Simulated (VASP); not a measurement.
# How precision settings and SCF threshold change a VASP run on RbCu4S4, part 2 of 4

Aim: find what the precision settings and SCF threshold change for RbCu4S4, and what they cost. The atoms are off their equilibrium sites, so that forces can be compared too. The series runs use LDA, on a cell relaxed with PBE. The cell is invented: it takes the structure of a Materials Project entry for NaCu4S4 (space group 164 there), with some of its atoms replaced by other elements, volume scaled by an estimate. It may not be a known or stable phase.

VASP 6.6.1, plane waves and PAW; the level of theory is named at each step.

Still holding for the runs below: This run has no spin polarisation, although Cu can carry a moment. Its electron count is odd, so without a moment it is a metal by construction. The k-mesh is coarse for a metal.

So far. Step 2 (Relaxation of the start cell): It ends with a largest force of 0.009 eV/Å and a pressure of -0.03 GPa.

## 3. Precision settings: PREC = Low

This step: LDA, no spin polarisation; plane waves and PAW (Rb_sv, Cu, S); invented cell (VASP 6.6.1).

PREC sets the FFT grids, and LREAL, ADDGRID and LASPH trade speed for accuracy. LDA, the lowest rung, knows the local density alone.

The input, INCAR:

```
SYSTEM = RbCu4S4
PREC = Low
ENCUT = 400
EDIFF = 1E-06
NELM = 100
ISMEAR = -1
SIGMA = 0.05
LREAL = .FALSE.
ALGO = Normal
GGA = CA
LORBIT = 11
LWAVE = .FALSE.
LCHARG = .FALSE.
KPAR = 4
ISIF = 2
```

The input, POSCAR:

```
RbCu4S4
1.0
    3.8605212164     -0.0000000143      0.0000000000
   -1.9302601318      3.3433094195      0.0000000000
    0.0000000000      0.0000000000     13.2494955237
Rb Cu S
1 4 4
Direct
   -0.0055740000     -0.0092460000      0.5007600000
    0.6617920000      0.3363700000      0.8656920000
    0.3330840000      0.6608580000      0.1331660000
    0.3294510000      0.6615460000      0.7142320000
    0.6698510000      0.3359970000      0.2923440000
   -0.0107700000     -0.0052160000      0.9214790000
   -0.0043350000     -0.0061140000      0.0803610000
    0.6581360000      0.3238390000      0.6841760000
    0.3299020000      0.6599350000      0.3135100000
```

The input, KPOINTS:

```
Automatic mesh
0
Gamma
7 7 2
0 0 0
```

Potentials, in the order of the species: Rb_sv, Cu and S (PBE family, release 64).

The structure was displaced a little from the last result, to break its symmetry.

Run with:

```console
mpirun -np 4 vasp_std
```

What it wrote:

```text
[banner, memory and clock lines left out]
running    4 mpi-ranks, on    1 nodes
 distrk:  each k-point on    1 cores,    4 groups
 distr:  one band on    1 cores,    1 groups

 POSCAR found type information on POSCAR RbCuS
 POSCAR found :  3 types and       9 ions
|                                                                             |
|               ----> ADVICE to this user running VASP <----                  |
|                                                                             |
|     You enforced a specific xc type in the INCAR file but a different       |
|     [... a line on the potential file left out ...]
|     I HOPE YOU KNOW WHAT YOU ARE DOING!                                     |
|                                                                             |

 LDA part: xc-table for (Slater(with rela. corr.)+CA(PZ))
 , standard interpolation
 POSCAR, INCAR and KPOINTS ok, starting setup
 FFT: planning ... GRIDC
 FFT: planning ... GRID_SOFT
 FFT: planning ... GRID
 WAVECAR not read
 entering main loop
       N       E                     dE             d eps       ncg     rms          rms(c)
DAV:   1     0.674184819926E+03    0.67418E+03   -0.27513E+04  4600   0.163E+03
DAV:   2     0.552658227176E+02   -0.61892E+03   -0.60096E+03  4620   0.402E+02
DAV:   3    -0.394366271515E+02   -0.94702E+02   -0.91648E+02  6584   0.181E+02
DAV:   4    -0.476085865114E+02   -0.81720E+01   -0.80784E+01  7856   0.571E+01
DAV:   5    -0.478078896506E+02   -0.19930E+00   -0.19859E+00  7866   0.967E+00    0.232E+01
DAV:   6    -0.480190978665E+02   -0.21121E+00   -0.11658E+02  6912   0.183E+02    0.174E+01
DAV:   7    -0.423108580478E+02    0.57082E+01   -0.30509E+01  6424   0.106E+02    0.697E+00
DAV:   8    -0.425810696258E+02   -0.27021E+00   -0.98801E+00  7400   0.519E+01    0.545E+00
DAV:   9    -0.425996160798E+02   -0.18546E-01   -0.55783E+00  7242   0.499E+01    0.460E+00
DAV:  10    -0.423129866980E+02    0.28663E+00   -0.13352E+00  7136   0.272E+01    0.147E+00
DAV:  11    -0.423305053321E+02   -0.17519E-01   -0.35779E-01  7160   0.997E+00    0.106E+00
DAV:  12    -0.423323782390E+02   -0.18729E-02   -0.12949E-01  6664   0.732E+00    0.800E-01
DAV:  13    -0.423289616977E+02    0.34165E-02   -0.55165E-02  6400   0.586E+00    0.561E-01
DAV:  14    -0.423266231268E+02    0.23386E-02   -0.24513E-02  7032   0.370E+00    0.152E-01
DAV:  15    -0.423269040447E+02   -0.28092E-03   -0.60245E-03  6768   0.868E-01    0.102E-01
DAV:  16    -0.423269214423E+02   -0.17398E-04   -0.71369E-04  6428   0.265E-01    0.975E-02
DAV:  17    -0.423268747717E+02    0.46671E-04   -0.86577E-05  7872   0.128E-01    0.617E-02
DAV:  18    -0.423268560274E+02    0.18744E-04   -0.53325E-05  8392   0.129E-01    0.329E-02
DAV:  19    -0.423268480053E+02    0.80222E-05   -0.29150E-05  6664   0.996E-02    0.141E-02
DAV:  20    -0.423268476797E+02    0.32554E-06   -0.85766E-06  5600   0.248E-02
   1 F= -.42326848E+02 E0= -.42310993E+02  d E =-.317095E-01
```

The job ended after 67 s (4 MPI ranks of Intel Xeon Platinum 8375C at 2.90GHz (Ice Lake), shared host; peak memory 1.1 GiB).

Parts of OUTCAR (step 3):

```text
  LATTYP: Found a hexagonal cell.
 ALAT       =     3.8605212164
 C/A-ratio  =     3.4320483637

 Subroutine GETGRP returns: Found  1 space group operations
 (whereof  1 operations were pure point group operations)

The static configuration has the point symmetry C_1 .

 Found     50 irreducible k-points:

   k-points           NKPTS =     50   k-points in BZ     NKDIM =     50   number of bands    NBANDS=     46

   dimension x,y,z NGX =    20 NGY =   20 NGZ =   70
   dimension x,y,z NGXF=    24 NGYF=   24 NGZF=   80

   ENCUT  =  400.0 eV  29.40 Ry    5.42 a.u.   6.30  6.30 21.61*2*pi/ulx,y,z

   NELECT =      77.0000    total number of electrons

 E-fermi :   4.3284

 k-point     1 :       0.0000    0.0000    0.0000
  band No.  band energies     occupation
    ...
     29       2.1127      2.00000
     30       2.1205      2.00000
     31       3.0674      2.00000
     32       3.4921      2.00000
     33       3.4948      2.00000
     34       4.5707      0.01560
     35       4.5783      0.01342
     36       4.7145      0.00089
     37       4.7414      0.00052
     38       5.0205      0.00000
    ...

 k-point     2 :       0.1429    0.0000    0.0000
  band No.  band energies     occupation
    ...
     32       3.2583      2.00000
     33       3.3336      2.00000
     34       3.7419      1.99998
     35       3.8453      1.99987
     36       4.2073      1.83700
     37       4.3839      0.49561
     38       4.3918      0.43921
     39       4.8043      0.00015
     40       5.9794      0.00000
     41       6.2619      0.00000
    ...

  Total       -7.0707141     -7.1834911     -6.1612589      0.0319845      0.0833080     -0.0670563
  in kB      -66.2448322    -67.3014288    -57.7242347      0.2996596      0.7805042     -0.6282442
  external PRESSURE =     -63.7568319 kB  Pullay stress =       0.0000000 kB

  energy-cutoff  :      400.00
  volume of cell :      171.01
      direct lattice vectors                 reciprocal lattice vectors
     3.860521216 -0.000000014  0.000000000     0.259032381  0.149552379  0.000000000
    -1.930260132  3.343309420  0.000000000     0.000000001  0.299104832  0.000000000
     0.000000000  0.000000000 13.249495524     0.000000000  0.000000000  0.075474572

 POSITION                                       TOTAL-FORCE (eV/Angst)
 -----------------------------------------------------------------------------------
      1.92659      3.31240      6.63482         0.000419      0.014271     -0.012048
      1.90558      1.12459     11.46998        -0.057904     -0.053374     -0.153920
      0.01025      2.20945      1.76438        -0.025219     -0.028229      0.156936
     -0.00510      2.21175      9.46321        -0.052153     -0.120094     -0.127614
      1.93741      1.12334      3.87341        -0.039754     -0.163045      0.045319
      1.89875      3.32587     12.20913         0.048152      0.076705     -0.379740
      1.92533      3.32287      1.06474         0.022624      0.008972      0.218188
      1.91565      1.08269      9.06499         0.055073      0.088600      0.711368
     -0.00025      2.20637      4.15385         0.048763      0.176195     -0.458489
 -----------------------------------------------------------------------------------
    total drift:                               -0.033955     -0.037807      0.082757

  FREE ENERGIE OF THE ION-ELECTRON SYSTEM (eV)
  ---------------------------------------------------
  free  energy   TOTEN  =       -42.3268476797 eV

  energy  without entropy=      -42.2951381962  energy(sigma->0) =      -42.31099294

 total charge
# of ion       s       p       d       tot
------------------------------------------
    1        1.941   5.351   0.045   7.338
    2        0.373   0.351   9.224   9.948
    3        0.377   0.357   9.225   9.960
    4        0.411   0.355   9.239  10.005
    5        0.423   0.366   9.238  10.027
    6        1.333   2.261   0.000   3.593
    7        1.332   2.264   0.000   3.596
    8        1.303   2.354   0.000   3.657
    9        1.302   2.360   0.000   3.662
--------------------------------------------------
tot          8.796  16.019  36.972  61.786

[... 7 further parts left out ...]
```

The PAW data sets were made with PBE, though LDA sets exist; this is a small mismatch.

This step gave:

```yaml
scf_cycles: 20
irreducible_k_points: 50
symmetry_operations: 1
free_energy_toten: -42.33 eV
energy_at_zero_smearing: -42.31 eV
fermi_energy: 4.328 eV
pressure: -6.376 GPa
```

The series starts at -4.7012 eV an atom and -6.38 GPa, after 20 cycles in 67 s.

## 4. Precision settings: PREC = Medium

Edit INCAR of step 3 so:

```diff
@@ -1,3 +1,3 @@
 SYSTEM = RbCu4S4
-PREC = Low
+PREC = Medium
 ENCUT = 400
```

POSCAR is that of step 3.

KPOINTS is that of step 3.

Run with:

```console
mpirun -np 4 vasp_std
```

What it wrote:

```text
[banner, memory and clock lines left out]
running    4 mpi-ranks, on    1 nodes
[...]
[... a notice as in an earlier step ...]

 LDA part: xc-table for (Slater(with rela. corr.)+CA(PZ))
 , standard interpolation
 POSCAR, INCAR and KPOINTS ok, starting setup
[...]
entering main loop
       N       E                     dE             d eps       ncg     rms          rms(c)
DAV:   1     0.674179336307E+03    0.67418E+03   -0.27513E+04  4600   0.163E+03
DAV:   2     0.552615852745E+02   -0.61892E+03   -0.60096E+03  4620   0.402E+02
DAV:   3    -0.394410360336E+02   -0.94703E+02   -0.91649E+02  6584   0.181E+02
DAV:   4    -0.476128962075E+02   -0.81719E+01   -0.80783E+01  7856   0.571E+01
[...]
DAV:  18    -0.423313251355E+02    0.18226E-04   -0.53071E-05  8408   0.130E-01    0.329E-02
DAV:  19    -0.423313169117E+02    0.82237E-05   -0.29732E-05  6696   0.102E-01    0.138E-02
DAV:  20    -0.423313166333E+02    0.27847E-06   -0.89004E-06  5600   0.252E-02
   1 F= -.42331317E+02 E0= -.42315462E+02  d E =-.317095E-01
```

Wall time 68 s (4 MPI ranks); peak memory 1.1 GiB; 4.5 min of CPU time.

From OUTCAR (step 4):

```text
  Total       -7.0976815     -7.2174569     -6.1625583      0.0280609      0.0879949     -0.0579460
  in kB      -66.4974869    -67.6196506    -57.7364083      0.2628998      0.8244156     -0.5428903
  external PRESSURE =     -63.9511820 kB  Pullay stress =       0.0000000 kB

 POSITION                                       TOTAL-FORCE (eV/Angst)
 -----------------------------------------------------------------------------------
      1.92659      3.31240      6.63482        -0.003830      0.008377     -0.003514
      1.90558      1.12459     11.46998        -0.013616     -0.080208     -0.202460
      0.01025      2.20945      1.76438        -0.045577     -0.004715      0.232460
     -0.00510      2.21175      9.46321        -0.040244     -0.070770     -0.151568
      1.93741      1.12334      3.87341        -0.053601     -0.180833     -0.002120
      1.89875      3.32587     12.20913         0.043035      0.070474     -0.372928
      1.92533      3.32287      1.06474         0.018245      0.001624      0.228954
      1.91565      1.08269      9.06499         0.050915      0.084195      0.714642
     -0.00025      2.20637      4.15385         0.044675      0.171855     -0.443466
 -----------------------------------------------------------------------------------
    total drift:                                0.004264      0.014866      0.007439

  FREE ENERGIE OF THE ION-ELECTRON SYSTEM (eV)
  ---------------------------------------------------
  free  energy   TOTEN  =       -42.3313166333 eV

  energy  without entropy=      -42.2996070914  energy(sigma->0) =      -42.31546186

[... 2 parts as in an earlier step ...]

[... 1 further part left out ...]
[key lines of the parts left out:]
E-fermi :   4.3285
```

Against the first of the series the energy moves by -0.50 meV an atom and the pressure by -0.02 GPa, after 20 cycles in 68 s.

## 5. Precision settings: PREC = Normal

Edit INCAR of step 4 so:

```diff
@@ -1,3 +1,3 @@
 SYSTEM = RbCu4S4
-PREC = Medium
+PREC = Normal
 ENCUT = 400
```

POSCAR is that of step 4.

KPOINTS is that of step 4.

Run with:

```console
mpirun -np 4 vasp_std
```

What it wrote:

```text
[... set-up lines as in an earlier step ...]
 entering main loop
       N       E                     dE             d eps       ncg     rms          rms(c)
DAV:   1     0.674182769366E+03    0.67418E+03   -0.27513E+04  4600   0.163E+03
DAV:   2     0.552645213283E+02   -0.61892E+03   -0.60096E+03  4620   0.402E+02
DAV:   3    -0.394380762483E+02   -0.94703E+02   -0.91649E+02  6584   0.181E+02
DAV:   4    -0.476099731592E+02   -0.81719E+01   -0.80784E+01  7856   0.571E+01
[...]
DAV:  18    -0.423280302974E+02    0.18082E-04   -0.53004E-05  8416   0.130E-01    0.329E-02
DAV:  19    -0.423280220373E+02    0.82601E-05   -0.29763E-05  6704   0.102E-01    0.138E-02
DAV:  20    -0.423280217626E+02    0.27472E-06   -0.89368E-06  5600   0.252E-02
   1 F= -.42328022E+02 E0= -.42312167E+02  d E =-.317096E-01
```

Run time: 71 s. Hardware: 4 MPI ranks; peak memory 1.2 GiB; 4.7 min of CPU time.

From OUTCAR (step 5):

```text
  Total       -7.1379560     -7.2482658     -6.1421621      0.0286387      0.0793789     -0.0591280
  in kB      -66.8748143    -67.9082967    -57.5453188      0.2683136      0.7436933     -0.5539645
  external PRESSURE =     -64.1094766 kB  Pullay stress =       0.0000000 kB

 POSITION                                       TOTAL-FORCE (eV/Angst)
 -----------------------------------------------------------------------------------
      1.92659      3.31240      6.63482        -0.003252      0.010715     -0.002398
      1.90558      1.12459     11.46998        -0.019633     -0.076401     -0.198639
      0.01025      2.20945      1.76438        -0.042191     -0.011998      0.226032
     -0.00510      2.21175      9.46321        -0.042129     -0.082442     -0.152632
      1.93741      1.12334      3.87341        -0.050109     -0.172930     -0.001361
      1.89875      3.32587     12.20913         0.043117      0.072625     -0.371909
      1.92533      3.32287      1.06474         0.018652      0.003340      0.229441
      1.91565      1.08269      9.06499         0.050306      0.084817      0.715149
     -0.00025      2.20637      4.15385         0.045240      0.172273     -0.443683
 -----------------------------------------------------------------------------------
    total drift:                               -0.000983     -0.006983     -0.002872

  FREE ENERGIE OF THE ION-ELECTRON SYSTEM (eV)
  ---------------------------------------------------
  free  energy   TOTEN  =       -42.3280217626 eV

  energy  without entropy=      -42.2963121437  energy(sigma->0) =      -42.31216695

[... 2 parts as in an earlier step ...]

[... 1 further part left out ...]
[key lines of the parts left out:]
E-fermi :   4.3285
```

Against the first of the series the energy moves by -0.13 meV an atom and the pressure by -0.04 GPa, after 20 cycles in 71 s.

## 6. Precision settings: PREC = Single

Edit INCAR of step 5 so:

```diff
@@ -1,3 +1,3 @@
 SYSTEM = RbCu4S4
-PREC = Normal
+PREC = Single
 ENCUT = 400
```

POSCAR is that of step 5.

KPOINTS is that of step 5.

Run with:

```console
mpirun -np 4 vasp_std
```

What it wrote:

```text
[... set-up lines as in an earlier step ...]
 entering main loop
       N       E                     dE             d eps       ncg     rms          rms(c)
DAV:   1     0.674176467724E+03    0.67418E+03   -0.27513E+04  4600   0.163E+03
DAV:   2     0.552607682281E+02   -0.61892E+03   -0.60095E+03  4620   0.402E+02
DAV:   3    -0.394420646857E+02   -0.94703E+02   -0.91649E+02  6584   0.181E+02
DAV:   4    -0.476138781536E+02   -0.81718E+01   -0.80783E+01  7856   0.571E+01
[...]
DAV:  18    -0.423326244366E+02    0.18024E-04   -0.52970E-05  8416   0.130E-01    0.329E-02
DAV:  19    -0.423326161840E+02    0.82526E-05   -0.29827E-05  6704   0.103E-01    0.138E-02
DAV:  20    -0.423326159193E+02    0.26475E-06   -0.89809E-06  5600   0.253E-02
   1 F= -.42332616E+02 E0= -.42316761E+02  d E =-.317095E-01
```

Elapsed: 2.2 min, on 4 MPI ranks; peak memory 1.2 GiB.

From OUTCAR (step 6):

```text
  Total       -7.1296371     -7.2153500     -6.1172048      0.0379416      0.0807224     -0.0604902
  in kB      -66.7968756    -67.5999116    -57.3114963      0.3554708      0.7562806     -0.5667270
  external PRESSURE =     -63.9027611 kB  Pullay stress =       0.0000000 kB

 POSITION                                       TOTAL-FORCE (eV/Angst)
 -----------------------------------------------------------------------------------
      1.92659      3.31240      6.63482        -0.003605      0.008370      0.002481
      1.90558      1.12459     11.46998        -0.014694     -0.076530     -0.182380
      0.01025      2.20945      1.76438        -0.040979     -0.002521      0.235590
     -0.00510      2.21175      9.46321        -0.042221     -0.070355     -0.177413
      1.93741      1.12334      3.87341        -0.052979     -0.181814     -0.024665
      1.89875      3.32587     12.20913         0.040977      0.069377     -0.367201
      1.92533      3.32287      1.06474         0.017952     -0.000310      0.232876
      1.91565      1.08269      9.06499         0.050735      0.082392      0.721187
     -0.00025      2.20637      4.15385         0.044814      0.171392     -0.440473
 -----------------------------------------------------------------------------------
    total drift:                                0.002034      0.012662     -0.046415

  FREE ENERGIE OF THE ION-ELECTRON SYSTEM (eV)
  ---------------------------------------------------
  free  energy   TOTEN  =       -42.3326159193 eV

  energy  without entropy=      -42.3009064478  energy(sigma->0) =      -42.31676118

[... 2 parts as in an earlier step ...]

[... 1 further part left out ...]
[key lines of the parts left out:]
E-fermi :   4.3285
```

Against the first of the series the energy moves by -0.64 meV an atom and the pressure by -0.01 GPa, after 20 cycles in 2.2 min.

## 7. Precision settings: PREC = Accurate

Edit INCAR of step 6 so:

```diff
@@ -1,3 +1,3 @@
 SYSTEM = RbCu4S4
-PREC = Single
+PREC = Accurate
 ENCUT = 400
```

POSCAR is that of step 6.

KPOINTS is that of step 6.

Run with:

```console
mpirun -np 4 vasp_std
```

What it wrote:

```text
[... set-up lines as in an earlier step ...]
 entering main loop
       N       E                     dE             d eps       ncg     rms          rms(c)
DAV:   1     0.674181436961E+03    0.67418E+03   -0.27513E+04  4600   0.163E+03
DAV:   2     0.552649891150E+02   -0.61892E+03   -0.60095E+03  4620   0.402E+02
DAV:   3    -0.394378614341E+02   -0.94703E+02   -0.91649E+02  6584   0.181E+02
DAV:   4    -0.476097385299E+02   -0.81719E+01   -0.80783E+01  7856   0.571E+01
[...]
DAV:  18    -0.423277794074E+02    0.18088E-04   -0.53002E-05  8416   0.130E-01    0.329E-02
DAV:  19    -0.423277711496E+02    0.82578E-05   -0.29756E-05  6704   0.102E-01    0.138E-02
DAV:  20    -0.423277708737E+02    0.27593E-06   -0.89324E-06  5600   0.252E-02
   1 F= -.42327771E+02 E0= -.42311916E+02  d E =-.317096E-01
```

The job ended after 2.5 min (4 MPI ranks; peak memory 1.4 GiB; 10 min of CPU time).

Parts of OUTCAR (step 7):

```text
  Total       -7.1364517     -7.2511553     -6.1367088      0.0286349      0.0799122     -0.0588381
  in kB      -66.8607208    -67.9353682    -57.4942270      0.2682772      0.7486898     -0.5512480
  external PRESSURE =     -64.0967720 kB  Pullay stress =       0.0000000 kB

 POSITION                                       TOTAL-FORCE (eV/Angst)
 -----------------------------------------------------------------------------------
      1.92659      3.31240      6.63482        -0.003327      0.010127     -0.002184
      1.90558      1.12459     11.46998        -0.018035     -0.076667     -0.202958
      0.01025      2.20945      1.76438        -0.042280     -0.008913      0.229097
     -0.00510      2.21175      9.46321        -0.041727     -0.078720     -0.153037
      1.93741      1.12334      3.87341        -0.051498     -0.176073     -0.000978
      1.89875      3.32587     12.20913         0.042852      0.071880     -0.371939
      1.92533      3.32287      1.06474         0.018458      0.002267      0.229116
      1.91565      1.08269      9.06499         0.050378      0.084156      0.716166
     -0.00025      2.20637      4.15385         0.045179      0.171941     -0.443284
 -----------------------------------------------------------------------------------
    total drift:                               -0.000264     -0.001236     -0.004526

  FREE ENERGIE OF THE ION-ELECTRON SYSTEM (eV)
  ---------------------------------------------------
  free  energy   TOTEN  =       -42.3277708737 eV

  energy  without entropy=      -42.2960612453  energy(sigma->0) =      -42.31191606

[... 2 parts as in an earlier step ...]

[... 1 further part left out ...]
[key lines of the parts left out:]
E-fermi :   4.3285
```

Against the first of the series the energy moves by -0.10 meV an atom and the pressure by -0.03 GPa, after 20 cycles in 2.5 min.

(Continued in part 3 of 4.)

[Lines on the potential files, build, host, timing and source positions are cut from VASP's logs without a mark.]

[Logs are printed without paths, hosts, clocks, repeated set-up lines and the standing remarks that a program may print on its own settings, such as how far it seeks lower states.]

[Hosts, paths, dates, database ids (printed as entryN), source tags and the programs' standing remarks are cut or masked in the printed files.]

[A measured line is paired with the nearest computed mode of its activity, which favours agreement.]

[In band tables of VASP the shares of atoms and orbitals are scaled to a sum of 1 inside the atoms' spheres.]
